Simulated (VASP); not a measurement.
# CaF2 (Fluorite): the band gap, functional by functional

Aim: the gap of CaF2 (Fluorite) on one structure at many levels of theory. The starting structure is a measured crystal structure from the Crystallography Open Database. Cell and atoms stay as given. Meshes and data sets differ where the inputs say so.

Program: VASP 6.6.1. Level of theory: Kohn-Sham DFT with plane waves and PAW; LDA, PBE, r2SCAN, TB-mBJ, HSE06, PBE0 and r2SCAN-EpsX. Results are calculated unless marked as measured.

## 1. The structure

It takes space group Fm-3m (No. 225, cubic). The conventional cell has a = 5.462 Å, b = 5.462 Å, c = 5.462 Å, α = 90.00°, β = 90.00°, γ = 90.00°. Nearest to Ca lie 8 F at 2.37 Å. Nearest to F lie 4 Ca at 2.37 Å. Farther neighbours and most contacts between anions are not listed.

Coordinates:

```cif
data_structure
_symmetry_space_group_name_H-M 'P 1'
_symmetry_Int_Tables_number 1
_cell_length_a 3.8622
_cell_length_b 3.8622
_cell_length_c 3.8622
_cell_angle_alpha 60.000
_cell_angle_beta 60.000
_cell_angle_gamma 60.000
_cell_volume 40.74
loop_
_atom_site_label
_atom_site_type_symbol
_atom_site_fract_x
_atom_site_fract_y
_atom_site_fract_z
_atom_site_occupancy
Ca1 Ca 0.00000 0.00000 0.00000 1
F2 F 0.75000 0.75000 0.75000 1
F3 F 0.25000 0.25000 0.25000 1
```

## 2. Bands with LDA

LDA, the lowest rung, knows the local density alone.

INCAR reads:

```
SYSTEM = CaF2
PREC = Accurate
ENCUT = 460
EDIFF = 1E-06
NELM = 100
ISMEAR = 0
SIGMA = 0.03
LREAL = .FALSE.
ALGO = Normal
GGA = CA
NBANDS = 25
LORBIT = 11
LWAVE = .FALSE.
LCHARG = .FALSE.
KPAR = 4
```

POSCAR reads:

```
CaF2
1.0
    0.0000000000      2.7310000000      2.7310000000
    2.7310000000      0.0000000000      2.7310000000
    2.7310000000      2.7310000000      0.0000000000
Ca F
1 2
Direct
    0.0000000000      0.0000000000      0.0000000000
    0.7500000000      0.7500000000      0.7500000000
    0.2500000000      0.2500000000      0.2500000000
```

KPOINTS reads:

```
Automatic mesh
0
Gamma
8 8 8
0 0 0
```

KPOINTS_OPT reads:

```
Line mode
10
Line-mode
Reciprocal
  0.00000000   0.00000000   0.00000000 GAMMA
  0.50000000   0.00000000   0.50000000 X

  0.50000000   0.00000000   0.50000000 X
  0.50000000   0.25000000   0.75000000 W

  0.50000000   0.25000000   0.75000000 W
  0.37500000   0.37500000   0.75000000 K

  0.37500000   0.37500000   0.75000000 K
  0.00000000   0.00000000   0.00000000 GAMMA

  0.00000000   0.00000000   0.00000000 GAMMA
  0.50000000   0.50000000   0.50000000 L

  0.50000000   0.50000000   0.50000000 L
  0.62500000   0.25000000   0.62500000 U

  0.62500000   0.25000000   0.62500000 U
  0.50000000   0.25000000   0.75000000 W

  0.50000000   0.25000000   0.75000000 W
  0.50000000   0.50000000   0.50000000 L

  0.50000000   0.50000000   0.50000000 L
  0.37500000   0.37500000   0.75000000 K

  0.62500000   0.25000000   0.62500000 U
  0.50000000   0.00000000   0.50000000 X
```

The projector-augmented-wave data sets are Ca_sv and F (LDA family, release 64).

Started as:

```console
$ mpirun -np 4 vasp_std
```

The log of the run:

```text
[banner, memory and clock lines left out]
running    4 mpi-ranks, on    1 nodes
 distrk:  each k-point on    1 cores,    4 groups
 distr:  one band on    1 cores,    1 groups

 POSCAR found type information on POSCAR CaF
 POSCAR found :  2 types and       3 ions
 LDA part: xc-table for (Slater(with rela. corr.)+CA(PZ))
 , standard interpolation
 POSCAR, INCAR and KPOINTS ok, starting setup
 FFT: planning ... GRIDC
 FFT: planning ... GRID_SOFT
 FFT: planning ... GRID
 WAVECAR not read
 entering main loop
       N       E                     dE             d eps       ncg     rms          rms(c)
DAV:   1     0.180889103833E+03    0.18089E+03   -0.12076E+04  1450   0.890E+02
DAV:   2    -0.117419935390E+02   -0.19263E+03   -0.18536E+03  1703   0.272E+02
DAV:   3    -0.200210831120E+02   -0.82791E+01   -0.82271E+01  1728   0.569E+01
DAV:   4    -0.202355066914E+02   -0.21442E+00   -0.21424E+00  1801   0.776E+00
DAV:   5    -0.202381227311E+02   -0.26160E-02   -0.26158E-02  1716   0.814E-01    0.767E+00
DAV:   6    -0.190299713814E+02    0.12082E+01   -0.32096E+00  1558   0.115E+01    0.301E+00
DAV:   7    -0.189861694635E+02    0.43802E-01   -0.10490E-01  1699   0.257E+00    0.172E+00
DAV:   8    -0.189650225703E+02    0.21147E-01   -0.34997E-02  1732   0.158E+00    0.245E-01
DAV:   9    -0.189649783855E+02    0.44185E-04   -0.26960E-03  1669   0.363E-01    0.885E-02
DAV:  10    -0.189652954387E+02   -0.31705E-03   -0.43369E-04  1574   0.141E-01    0.201E-02
DAV:  11    -0.189652921529E+02    0.32858E-05   -0.61135E-05  1708   0.550E-02    0.143E-02
DAV:  12    -0.189652880451E+02    0.41078E-05   -0.11962E-05  1771   0.294E-02    0.190E-03
DAV:  13    -0.189652881316E+02   -0.86501E-07   -0.91282E-07  1214   0.764E-03
   1 F= -.18965288E+02 E0= -.18965288E+02  d E =-.762169E-44
 Start KPOINTS_OPT (optional k-point list driver)
k-point batch [1-29\100]
       N       E                     dE             ncg
DAV:   1    -0.278028547708E+04   -0.24112E+05     1450
DAV:   2    -0.830158646340E+04   -0.55213E+04     1729
DAV:   3    -0.853467112922E+04   -0.23308E+03     1687
DAV:   4    -0.853893296874E+04   -0.42618E+01     1682
DAV:   5    -0.853901878980E+04   -0.85821E-01     1571
DAV:   6    -0.853902085798E+04   -0.20682E-02     1673
DAV:   7    -0.853902090955E+04   -0.51571E-04     1537
DAV:   8    -0.853902091081E+04   -0.12585E-05     1124
DAV:   9    -0.853902091089E+04   -0.85107E-07      853
[...]
k-point batch [88-100\100]
       N       E                     dE             ncg
DAV:   1     0.116150303832E+05   -0.12963E+05      650
DAV:   2     0.909489522403E+04   -0.25201E+04      796
DAV:   3     0.898994234843E+04   -0.10495E+03      772
DAV:   4     0.898807573545E+04   -0.18666E+01      702
DAV:   5     0.898804001603E+04   -0.35719E-01      724
DAV:   6     0.898803920603E+04   -0.81000E-03      714
DAV:   7     0.898803918494E+04   -0.21089E-04      736
DAV:   8     0.898803918444E+04   -0.50120E-06      466
```

Run time: 58 s. Hardware: 4 MPI ranks of AMD EPYC 7R43, shared host; peak memory 0.54 GiB.

Lines that name or quote the potential files are left out of all logs, and their timing lines are given in words.

Parts of OUTCAR (step 2):

```text
ion  position               nearest neighbor table
   1  0.000  0.000  0.000-   2 2.37   2 2.37   2 2.37   2 2.37   3 2.37   3 2.37   3 2.37   3 2.37

  LATTYP: Found a face centered cubic cell.
 ALAT       =     5.4620000000

 Subroutine GETGRP returns: Found 48 space group operations
 (whereof 48 operations were pure point group operations)

The static configuration has the point symmetry O_h .

 Found     29 irreducible k-points:

   k-points           NKPTS =     29   k-points in BZ     NKDIM =     29   number of bands    NBANDS=     25

   dimension x,y,z NGX =    28 NGY =   28 NGZ =   28
   dimension x,y,z NGXF=    56 NGYF=   56 NGZF=   56

   ENCUT  =  460.0 eV  33.81 Ry    5.81 a.u.   6.75  6.75  6.75*2*pi/ulx,y,z

   NELECT =      24.0000    total number of electrons

 k-points in reciprocal lattice and weights: Automatic mesh
   0.00000000  0.00000000  0.00000000       0.002
   0.12500000  0.00000000  0.00000000       0.016
   0.25000000  0.00000000  0.00000000       0.016
   0.37500000  0.00000000  0.00000000       0.016
   0.50000000  0.00000000  0.00000000       0.008
   0.12500000  0.12500000  0.00000000       0.012
   0.25000000  0.12500000  0.00000000       0.047
   0.37500000  0.12500000  0.00000000       0.047
   0.50000000  0.12500000  0.00000000       0.047
[...]
-0.37500000  0.50000000  0.12500000       0.023
  -0.25000000  0.50000000  0.25000000       0.012

 average (electrostatic) potential at core
       1 -45.7300       2 -76.8498       3 -76.8498

 E-fermi :  -1.0756

 k-point     1 :       0.0000    0.0000    0.0000
  band No.  band energies     occupation
    ...
      8      -3.5350      2.00000
      9      -3.5350      2.00000
     10      -1.6250      2.00000
     11      -1.6250      2.00000
     12      -1.6250      2.00000
     13       5.5438      0.00000
     14       7.6718      0.00000
     15       7.6718      0.00000
     16       9.8347      0.00000
     17       9.8347      0.00000
    ...

 k-point     2 :       0.1250    0.0000    0.0000
  band No.  band energies     occupation
    ...
      8      -3.4622      2.00000
      9      -3.4019      2.00000
     10      -1.8149      2.00000
     11      -1.6989      2.00000
     12      -1.6989      2.00000
     13       5.9492      0.00000
     14       7.7052      0.00000
     15       7.7052      0.00000
     16       9.6816      0.00000
     17       9.7948      0.00000
    ...

 k-point     3 :       0.2500    0.0000    0.0000
  band No.  band energies     occupation
    ...
      8      -3.2730      2.00000
      9      -3.0890      2.00000
     10      -2.2107      2.00000
     11      -1.8857      2.00000
     12      -1.8857      2.00000
     13       6.8686      0.00000
     14       7.7851      0.00000
     15       7.7851      0.00000
     16       9.4204      0.00000
     17       9.6955      0.00000
    ...

  Total       -1.9130510     -1.9130510     -1.9130510      0.0000000      0.0000000      0.0000000
  in kB      -75.2388317    -75.2388317    -75.2388317      0.0000000      0.0000000      0.0000000
  external PRESSURE =     -75.2388317 kB  Pullay stress =       0.0000000 kB

  energy-cutoff  :      460.00
  volume of cell :       40.74
      direct lattice vectors                 reciprocal lattice vectors
     0.000000000  2.731000000  2.731000000    -0.183083120  0.183083120  0.183083120
     2.731000000  0.000000000  2.731000000     0.183083120 -0.183083120  0.183083120
     2.731000000  2.731000000  0.000000000     0.183083120  0.183083120 -0.183083120

 POSITION                                       TOTAL-FORCE (eV/Angst)
 -----------------------------------------------------------------------------------
      0.00000      0.00000      0.00000        -0.000000     -0.000000     -0.000000
      4.09650      4.09650      4.09650         0.000000      0.000000      0.000000
      1.36550      1.36550      1.36550        -0.000000     -0.000000     -0.000000
 -----------------------------------------------------------------------------------
    total drift:                                0.000000      0.000000      0.000000

  FREE ENERGIE OF THE ION-ELECTRON SYSTEM (eV)
  ---------------------------------------------------
  free  energy   TOTEN  =       -18.9652881316 eV

  energy  without entropy=      -18.9652881316  energy(sigma->0) =      -18.96528813

 total charge
# of ion       s       p       d       tot
------------------------------------------
    1        2.021   5.860   0.224   8.105
    2        1.734   4.364   0.000   6.098
    3        1.734   4.364   0.000   6.098
--------------------------------------------------
tot          5.489  14.588   0.224  20.301

[... 3 further parts left out ...]
```

At this level the cell is under a tension of 7.5 GPa, so at these settings it is away from equilibrium.

LDA gives a least gap of 6.907 eV, and a least direct gap of 7.169 eV.

## 3. Bands with PBE

PBE, the usual starting point, adds the gradient of the density.

INCAR: that of step 2 with these lines changed.

```diff
@@ -9,3 +9,3 @@
 ALGO = Normal
-GGA = CA
+GGA = PE
 NBANDS = 25
```

POSCAR is that of step 2.

KPOINTS is that of step 2.

KPOINTS_OPT is that of step 2.

The projector-augmented-wave data sets are Ca_sv and F (PBE family, release 64).

Started as:

```console
$ mpirun -np 4 vasp_std
```

The log of the run:

```text
[banner, memory and clock lines left out]
running    4 mpi-ranks, on    1 nodes
[...]
LDA part: xc-table for (Slater+PW92), standard interpolation
 POSCAR, INCAR and KPOINTS ok, starting setup
[...]
entering main loop
       N       E                     dE             d eps       ncg     rms          rms(c)
DAV:   1     0.184368802051E+03    0.18437E+03   -0.12131E+04  1450   0.891E+02
DAV:   2    -0.100512454579E+02   -0.19442E+03   -0.18712E+03  1703   0.274E+02
DAV:   3    -0.184069308122E+02   -0.83557E+01   -0.83038E+01  1728   0.572E+01
DAV:   4    -0.186270401898E+02   -0.22011E+00   -0.21995E+00  1824   0.784E+00
[...]
DAV:  11    -0.173363928783E+02   -0.15974E-05   -0.90132E-05  1743   0.669E-02    0.105E-02
DAV:  12    -0.173363947078E+02   -0.18295E-05   -0.93505E-06  1677   0.272E-02    0.254E-03
DAV:  13    -0.173363948061E+02   -0.98307E-07   -0.14903E-06  1576   0.926E-03
   1 F= -.17336395E+02 E0= -.17336395E+02  d E =-.788786E-41
 Start KPOINTS_OPT (optional k-point list driver)
k-point batch [1-29\100]
       N       E                     dE             ncg
DAV:   1    -0.256762834367E+04   -0.23899E+05     1450
DAV:   2    -0.815068307097E+04   -0.55831E+04     1736
DAV:   3    -0.838518411391E+04   -0.23450E+03     1695
DAV:   4    -0.838952040875E+04   -0.43363E+01     1674
DAV:   5    -0.838960437636E+04   -0.83968E-01     1578
DAV:   6    -0.838960636468E+04   -0.19883E-02     1647
DAV:   7    -0.838960641376E+04   -0.49079E-04     1577
DAV:   8    -0.838960641495E+04   -0.11934E-05     1094
DAV:   9    -0.838960641504E+04   -0.85936E-07      865
[...]
k-point batch [88-100\100]
       N       E                     dE             ncg
DAV:   1     0.117101710627E+05   -0.12868E+05      650
DAV:   2     0.916267195718E+04   -0.25475E+04      796
DAV:   3     0.905694089046E+04   -0.10573E+03      772
DAV:   4     0.905501292338E+04   -0.19280E+01      702
DAV:   5     0.905497579975E+04   -0.37124E-01      724
DAV:   6     0.905497497216E+04   -0.82759E-03      714
DAV:   7     0.905497495085E+04   -0.21310E-04      736
DAV:   8     0.905497495034E+04   -0.51580E-06      466
```

The job ended after 52 s (4 MPI ranks; peak memory 0.59 GiB).

From OUTCAR (step 3):

```text
  Total        0.2549011      0.2549011      0.2549011      0.0000000      0.0000000      0.0000000
  in kB       10.0250657     10.0250657     10.0250657      0.0000000      0.0000000      0.0000000
  external PRESSURE =      10.0250657 kB  Pullay stress =       0.0000000 kB

 POSITION                                       TOTAL-FORCE (eV/Angst)
 -----------------------------------------------------------------------------------
      0.00000      0.00000      0.00000        -0.000000     -0.000000     -0.000000
      4.09650      4.09650      4.09650        -0.000000      0.000000     -0.000000
      1.36550      1.36550      1.36550         0.000000     -0.000000      0.000000
 -----------------------------------------------------------------------------------
    total drift:                                0.000000      0.000000      0.000000

  FREE ENERGIE OF THE ION-ELECTRON SYSTEM (eV)
  ---------------------------------------------------
  free  energy   TOTEN  =       -17.3363948061 eV

  energy  without entropy=      -17.3363948061  energy(sigma->0) =      -17.33639481

[... 2 parts as in an earlier step ...]

[... 1 further part left out ...]
[key lines of the parts left out:]
E-fermi :  -0.6963
```

PBE gives a least gap of 7.282 eV, and a least direct gap of 7.539 eV. The least gap is +0.375 eV from that of LDA.

## 4. Bands with r2SCAN

r2SCAN adds the kinetic-energy density, costs more than a GGA and is run with LASPH.

INCAR: that of step 3 with these lines changed.

```diff
@@ -9,3 +9,4 @@
 ALGO = Normal
-GGA = PE
+METAGGA = R2SCAN
+LASPH = .TRUE.
 NBANDS = 25
```

POSCAR is that of step 3.

KPOINTS is that of step 3.

KPOINTS_OPT is that of step 3.

Started as:

```console
$ mpirun -np 4 vasp_std
```

The log of the run:

```text
[banner, memory and clock lines left out]
running    4 mpi-ranks, on    1 nodes
[...]
|                                                                             |
|               ----> ADVICE to this user running VASP <----                  |
|                                                                             |
|     You enforced a specific xc type in the INCAR file but a different       |
|     [... a line on the potential file left out ...]
|     I HOPE YOU KNOW WHAT YOU ARE DOING!                                     |
|                                                                             |

 LDA part: xc-table for (None), standard interpolation
 POSCAR, INCAR and KPOINTS ok, starting setup
[...]
entering main loop
       N       E                     dE             d eps       ncg     rms          rms(c)
DAV:   1     0.175713011244E+03    0.17571E+03   -0.12319E+04  1450   0.909E+02
DAV:   2    -0.248454993969E+02   -0.20056E+03   -0.19220E+03  1695   0.281E+02
[...]
DAV:  14    -0.259587472934E+02    0.25870E-06   -0.35447E-07  1230   0.481E-03
   1 F= -.25958747E+02 E0= -.25958747E+02  d E =-.287871E-12
 Start KPOINTS_OPT (optional k-point list driver)
k-point batch [1-29\100]
       N       E                     dE             ncg
DAV:   1    -0.300653596674E+04   -0.24338E+05     1450
DAV:   2    -0.880895305065E+04   -0.58024E+04     1727
DAV:   3    -0.904539143565E+04   -0.23644E+03     1722
DAV:   4    -0.904978462085E+04   -0.43932E+01     1654
DAV:   5    -0.904987678606E+04   -0.92165E-01     1596
DAV:   6    -0.904987913773E+04   -0.23517E-02     1641
DAV:   7    -0.904987919977E+04   -0.62042E-04     1609
DAV:   8    -0.904987920136E+04   -0.15871E-05     1116
DAV:   9    -0.904987920146E+04   -0.10695E-06      828
[...]
k-point batch [88-100\100]
       N       E                     dE             ncg
DAV:   1     0.115160050558E+05   -0.13062E+05      650
DAV:   2     0.886779648923E+04   -0.26482E+04      796
DAV:   3     0.876092256454E+04   -0.10687E+03      779
DAV:   4     0.875898260426E+04   -0.19400E+01      687
DAV:   5     0.875894491432E+04   -0.37690E-01      739
DAV:   6     0.875894404474E+04   -0.86957E-03      703
DAV:   7     0.875894402145E+04   -0.23293E-04      744
DAV:   8     0.875894402086E+04   -0.58698E-06      478
```

It took 3.8 min on 4 MPI ranks; peak memory 0.6 GiB; 15 min of CPU time.

From OUTCAR (step 4):

```text
  Total       -0.5026859     -0.5026859     -0.5026859     -0.0000000      0.0000000      0.0000000
  in kB      -19.7702497    -19.7702497    -19.7702497     -0.0000000      0.0000000      0.0000000
  external PRESSURE =     -19.7702497 kB  Pullay stress =       0.0000000 kB

 POSITION                                       TOTAL-FORCE (eV/Angst)
 -----------------------------------------------------------------------------------
      0.00000      0.00000      0.00000         0.000000      0.000000      0.000000
      4.09650      4.09650      4.09650         0.000000      0.000000     -0.000000
      1.36550      1.36550      1.36550        -0.000000     -0.000000      0.000000
 -----------------------------------------------------------------------------------
    total drift:                                0.000000      0.000000      0.000000

  FREE ENERGIE OF THE ION-ELECTRON SYSTEM (eV)
  ---------------------------------------------------
  free  energy   TOTEN  =       -25.9587472934 eV

  energy  without entropy=      -25.9587472934  energy(sigma->0) =      -25.95874729

[... 2 parts as in an earlier step ...]

[... 1 further part left out ...]
[key lines of the parts left out:]
E-fermi :  -1.4119
```

r2SCAN gives a least gap of 7.949 eV, and a least direct gap of 8.207 eV. The least gap is +1.042 eV from that of LDA.

(Continued in part 2 of 2.)

[Lines on the potential files, build, host, timing and source positions are cut from VASP's logs without a mark.]

[Logs are printed without paths, hosts, clocks, repeated set-up lines and the standing remarks that a program may print on its own settings, such as how far it seeks lower states.]

[Hosts, paths, dates, database ids (printed as entryN), source tags and the programs' standing remarks are cut or masked in the printed files.]
